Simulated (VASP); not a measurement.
Input of a VASP 6.6.1 run:

INCAR

```
ALGO = Normal ; EDIFF = 1E-8
ENCUT = 520 ; GGA = PE
ISIF = 2 ; ISMEAR = -1
LASPH = True ; LCHARG = False
LEFG = True ; LREAL = False
LWAVE = False ; NBANDS = 39
NELM = 100 ; PREC = Accurate
SIGMA = 0.05
```

Contents of KPOINTS:

```
k-points
0
Gamma
  6 6 6
```

File POSCAR:

```
ThIr2
1.0
    0.0000000000      3.8210000000      3.8210000000
    3.8210000000      0.0000000000      3.8210000000
    3.8210000000      3.8210000000      0.0000000000
Th Ir
2 4
Direct
    0.5000000000      0.5000000000      0.5000000000
    0.7500000000      0.7500000000      0.7500000000
    0.1250000000      0.1250000000      0.1250000000
    0.6250000000      0.1250000000      0.1250000000
    0.1250000000      0.1250000000      0.6250000000
    0.1250000000      0.6250000000      0.1250000000
```

Potentials or basis: VASP PAW PBE potentials, release 64 (Th, Ir).

Run with:

```sh
$ cat potpaw_PBE.64/Th/POTCAR potpaw_PBE.64/Ir/POTCAR > POTCAR
$ mpirun -np 1 vasp_std > vasp.out
```

(1) Predict the pressure.

(2) Estimate the band gap on the k mesh.

## Answers

(1) 5.9 GPa.

(2) none (metal or under the smearing width).

Caveat: spin-orbit coupling is left out, which moves the levels of the heavy elements.

Cost: the VASP run behind this (6 atoms in its input) needed 66 s (wall time) on one MPI rank of Intel Xeon 6975P-C (Granite Rapids). The host was shared with other jobs.
